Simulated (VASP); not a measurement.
# YbBi2IO4 (P4/mmm) in VASP: a series of runs, part 2 of 2

VASP 6.6.1.

## Step 3: Single point, PBEsol

This run uses another cell than the first one, of 17.20 Å³/atom.

INCAR reads:

```
SYSTEM = YbBi2IO4
PREC = Accurate
ENCUT = 800
EDIFF = 1E-6
ISMEAR = 1
SIGMA = 0.15
LREAL = .FALSE.
LASPH = .TRUE.
NELM = 300
ALGO = All
ISIF = 2
LWAVE = .FALSE.
LCHARG = .FALSE.
GGA = PS
NBANDS = 52
GGA_COMPAT = .FALSE.
LMAXMIX = 6
ISEARCH = 1
KPAR = 4
```

KPOINTS reads:

```
regular mesh
0
G
  7 7 3
  0 0 0
```

POSCAR reads:

```
YbBi2IO4
1.0
    3.8226287152      0.0000000000      0.0000000000
    0.0000000000      3.8226287152      0.0000000000
    0.0000000000      0.0000000000      9.4189571543
Yb Bi I O
1 2 1 4
Direct
    0.0000000000      0.0000000000      0.0000000000
    0.5000000000      0.5000000000      0.7429000000
    0.5000000000      0.5000000000      0.2571000000
    0.0000000000      0.0000000000      0.5000000000
    0.5000000000      0.0000000000      0.8620000000
    0.0000000000      0.5000000000      0.8620000000
    0.5000000000      0.0000000000      0.1380000000
    0.0000000000      0.5000000000      0.1380000000
```

Potentials or basis: VASP PAW PBE potentials, release 64 (Yb, Bi_d, I, O).

Started as:

```sh
cat potpaw_PBE.64/Yb/POTCAR potpaw_PBE.64/Bi_d/POTCAR potpaw_PBE.64/I/POTCAR potpaw_PBE.64/O/POTCAR > POTCAR
mpirun -np 4 vasp_std > vasp.out
```

OUTCAR:

```text
SYSTEM = YbBi2IO4
   PREC = Accurate
   ENCUT = 800
   EDIFF = 1E-6
   ISMEAR = 1
   LREAL = .FALSE.
   LASPH = .TRUE.
   NELM = 300
   ISIF = 2
   GGA = PS

 ion  position               nearest neighbor table
   1  0.000  0.000  0.000-   5 2.31   6 2.31   7 2.31   8 2.31   6 2.31   8 2.31   5 2.31   7 2.31
                             2 3.63   3 3.63   2 3.63   3 3.63   2 3.63   3 3.63   2 3.63   3 3.63
   2  0.500  0.500  0.743-   5 2.22   6 2.22   5 2.22   6 2.22   4 3.54   4 3.54   4 3.54   4 3.54
                             1 3.63   1 3.63   1 3.63   1 3.63
   3  0.500  0.500  0.257-   7 2.22   8 2.22   7 2.22   8 2.22   4 3.54   4 3.54   4 3.54   4 3.54
                             1 3.63   1 3.63   1 3.63   1 3.63
   4  0.000  0.000  0.500-   2 3.54   3 3.54   2 3.54   3 3.54   2 3.54   3 3.54   2 3.54   3 3.54

   5  0.500  0.000  0.862-   2 2.22   2 2.22   1 2.31   1 2.31
   6  0.000  0.500  0.862-   2 2.22   2 2.22   1 2.31   1 2.31
   7  0.500  0.000  0.138-   3 2.22   3 2.22   1 2.31   1 2.31
   8  0.000  0.500  0.138-   3 2.22   3 2.22   1 2.31   1 2.31

  LATTYP: Found a simple tetragonal cell.
 ALAT       =     3.8226287152
 C/A-ratio  =     2.4640000000

  Lattice vectors:
[... 195 lines left out ...]
  band No.  band energies     occupation
      1     -44.9178      2.00000
      2     -17.4527      2.00000
      3     -17.0380      2.00000
      4     -17.0380      2.00000
      5     -17.0316      2.00000
      6     -17.0251      2.00000
[... 1089 lines left out ...]
     51      12.0051      0.00000
     52      13.3019      0.00000

------------------------ aborting loop because EDIFF is reached ----------------------------------------

  FORCE on cell =-STRESS in cart. coord.  units (eV):
  Direction    XX          YY          ZZ          XY          YZ          ZX
  --------------------------------------------------------------------------------------
  -------------------------------------------------------------------------------------
  Total        4.1184654      4.1184654      3.8604659      0.0000000     -0.0000000      0.0000000
  in kB       47.9423096     47.9423096     44.9389833      0.0000000     -0.0000000      0.0000000
  external PRESSURE =      46.9412008 kB  Pullay stress =       0.0000000 kB

 VOLUME and BASIS-vectors are now :
 -----------------------------------------------------------------------------
  energy-cutoff  :      800.00
  volume of cell :      137.63
      direct lattice vectors                 reciprocal lattice vectors
     3.822628715  0.000000000  0.000000000     0.261600086  0.000000000  0.000000000
     0.000000000  3.822628715  0.000000000     0.000000000  0.261600086  0.000000000
     0.000000000  0.000000000  9.418957154     0.000000000  0.000000000  0.106168866

 POSITION                                       TOTAL-FORCE (eV/Angst)
 -----------------------------------------------------------------------------------
      0.00000      0.00000      0.00000        -0.000000      0.000000     -0.000000
      1.91131      1.91131      6.99734        -0.000000     -0.000000     -0.215491
      1.91131      1.91131      2.42161         0.000000      0.000000      0.215491
      0.00000      0.00000      4.70948        -0.000000      0.000000     -0.000000
      1.91131      0.00000      8.11914         0.000000     -0.000000     -0.415221
      0.00000      1.91131      8.11914        -0.000000     -0.000000     -0.415221
      1.91131      0.00000      1.29982        -0.000000      0.000000      0.415221
      0.00000      1.91131      1.29982        -0.000000     -0.000000      0.415221
 -----------------------------------------------------------------------------------
    total drift:                                0.000000      0.000000     -0.000000

  FREE ENERGIE OF THE ION-ELECTRON SYSTEM (eV)
  ---------------------------------------------------
  free  energy   TOTEN  =       -49.1323690696 eV

  energy  without entropy=      -49.1435265286  energy(sigma->0) =      -49.13608822
```

OSZICAR:

```text
N       E                     dE             d eps       ncg     rms           ort
DAV:   1     0.126085543560E+04    0.12609E+04   -0.49399E+04  1040   0.116E+04
[... 13 lines left out ...]
CGA:  70    -0.491323616069E+02   -0.19854E-05   -0.19538E-05  1040   0.131E-04   0.360E-06
CGA:  71    -0.491323632753E+02   -0.16684E-05   -0.15747E-05  1040   0.438E-05  -0.651E-06
CGA:  72    -0.491323652259E+02   -0.19506E-05   -0.19863E-05  1040   0.328E-05  -0.150E-06
CGA:  73    -0.491323666339E+02   -0.14080E-05   -0.14599E-05  1040   0.455E-05  -0.271E-06
CGA:  74    -0.491323670766E+02   -0.44271E-06   -0.48366E-06  1040   0.311E-05   0.245E-06
CGA:  75    -0.491323682007E+02   -0.11241E-05   -0.11543E-05  1040   0.266E-05  -0.367E-06
CGA:  76    -0.491323690696E+02   -0.86891E-06   -0.88003E-06  1040   0.248E-05  -0.113E-06
   1 F= -.49132369E+02 E0= -.49136088E+02  d E =0.111575E-01
```

stdout:

```text
POSCAR found type information on POSCAR YbBiI O
 POSCAR found :  4 types and       8 ions
 scaLAPACK will be used
 -----------------------------------------------------------------------------
|                                                                             |
|                                                                             |
[... 100 lines left out ...]
 gam= 1.626 g(H,U,f)=  0.374E-03 0.206E-03 0.147E-03 ort(H,U,f) = 0.912E-04-0.581E-04-0.246E-04
 gam= 1.626 trial= 0.249  step=  0.2346 mean=  0.2488
 gam= 0.411 g(H,U,f)=  0.285E-03 0.143E-04-0.442E-06 ort(H,U,f) =-0.186E-04 0.121E-04 0.457E-05
 gam= 0.411 trial= 0.247  step=  0.2900 mean=  0.2474
 gam= 1.480 g(H,U,f)=  0.233E-03 0.134E-03 0.749E-04 ort(H,U,f) = 0.816E-04-0.517E-04-0.343E-04
 gam= 1.480
```

It took 7.7 min on 4 MPI ranks of AMD EPYC 7R43 (Zen 3), shared host; peak memory 0.74 GiB.

Results:

| Property | Result |
| --- | --- |
| Free energy | -49.1324 eV |
| Pressure | 4.7 GPa |
| Largest force | 0.415 eV/Å |
| Band gap on the k mesh | zero (an odd number of electrons rules out a gap without spin polarisation) |

Forces in eV/Å, atoms in the order of the input:
```
Yb   0.000  0.000  0.000
Bi   0.000  0.000 -0.215
Bi   0.000  0.000  0.215
I    0.000  0.000  0.000
O    0.000  0.000 -0.415
O    0.000  0.000 -0.415
O    0.000  0.000  0.415
O    0.000  0.000  0.415
```

Levels at points of the mesh, in eV from the Fermi level:
```csv
k point,band 40,band 41,band 42,band 43,band 44,band 45
"(0.00, 0.00, 0.00)",-0.05,0.01,0.01,0.04,1.23,3.46
```

Caveat: the cell stands under pressure; the PAW data sets were made with another functional, which shifts forces and pressure a little; spin-orbit coupling is left out, which moves the levels of the heavy elements; an odd number of electrons without spin polarisation forces a metal; a magnetic or distorted state may lie lower.

## Step 4: Single point, PBEsol

This run uses another cell than the first one, of 15.77 Å³/atom.

INCAR reads:

```
  ALGO = All
  EDIFF = 1E-6
  ENCUT = 800
  GGA = PS
  GGA_COMPAT = F
  ISEARCH = 1
  ISIF = 2
  ISMEAR = 1
  KPAR = 4
  LASPH = T
  LCHARG = T
  LMAXMIX = 6
  LREAL = F
  LVHAR = T
  LWAVE = F
  NBANDS = 52
  NELM = 300
  PREC = Accurate
  SIGMA = 0.15
```

KPOINTS reads:

```
k-points
0
Gamma
  7 7 3
```

POSCAR: that of step 3 with these lines changed.

```diff
@@ -2,5 +2,5 @@
 1.0
-    3.8226287152      0.0000000000      0.0000000000
-    0.0000000000      3.8226287152      0.0000000000
-    0.0000000000      0.0000000000      9.4189571543
+    3.7133503892      0.0000000000      0.0000000000
+    0.0000000000      3.7133503892      0.0000000000
+    0.0000000000      0.0000000000      9.1496953590
 Yb Bi I O
```

Started as:

```sh
cat potpaw_PBE.64/Yb/POTCAR potpaw_PBE.64/Bi_d/POTCAR potpaw_PBE.64/I/POTCAR potpaw_PBE.64/O/POTCAR > POTCAR
mpirun -np 4 vasp_std > vasp.out
```

Wall time 7.8 min (4 MPI ranks of Intel Xeon Platinum 8259CL at 2.50GHz (Skylake/Cascade Lake), shared host); peak memory 0.7 GiB.

It converged, with:

```
Free energy            : -48.3396 eV
Pressure               : 18.3 GPa
Largest force          : 1.718 eV/Å
Band gap on the k mesh : zero (an odd number of electrons rules out a gap without spin polarisation)
```

Forces on the atoms (eV/Å):
```
Yb   0.000  0.000  0.000
Bi   0.000  0.000 -1.718
Bi   0.000  0.000  1.718
I    0.000  0.000  0.000
O    0.000  0.000 -0.275
O    0.000  0.000 -0.275
O    0.000  0.000  0.275
O    0.000  0.000  0.275
```

Stress tensor (GPa, compression positive):
```
19.06  0.00  0.00
 0.00 19.06  0.00
 0.00  0.00 16.69
```

Levels at points of the mesh, in eV from the Fermi level:
```
           k point  band 39  band 40  band 41  band 42  band 43  band 44  band 45  band 46  band 47  band 48
(0.00, 0.00, 0.00)    -0.31    -0.06    -0.01    -0.01     0.04     1.34     3.79     4.65     4.74     4.74
```

Caveat: the cell stands under pressure; the PAW data sets were made with another functional, which shifts forces and pressure a little; spin-orbit coupling is left out, which moves the levels of the heavy elements; an odd number of electrons without spin polarisation forces a metal; a magnetic or distorted state may lie lower. With open d or f shells a metallic result of PBEsol can be an artefact of self-interaction; +U or a hybrid may open a gap.

## Step 5: Summary

| cell | gap on the mesh (eV) | pressure (GPa) | largest force (eV/Å) |
| --- | --- | --- | --- |
| a = 3.769, b = 3.769, c = 9.286 Å, 8 atoms | none | 10.7 | 0.91 |
| a = 3.823, b = 3.823, c = 9.419 Å, 8 atoms | none | 4.7 | 0.42 |
| a = 3.713, b = 3.713, c = 9.150 Å, 8 atoms | none | 18.3 | 1.72 |

Alike in all rows: task single point; level PBEsol; potentials or basis VASP PAW PBE potentials, release 64 (Yb, Bi_d, I, O); no spin polarisation; k mesh 7 × 7 × 3; cutoff (eV) 800; smearing methfessel-paxton 0.15 eV.

Caveats: the cell stands under pressure; the PAW data sets were made with another functional, which shifts forces and pressure a little; spin-orbit coupling is left out, which moves the levels of the heavy elements; an odd number of electrons without spin polarisation forces a metal; a magnetic or distorted state may lie lower.

Absolute energies hang on the potentials; compare differences alone.
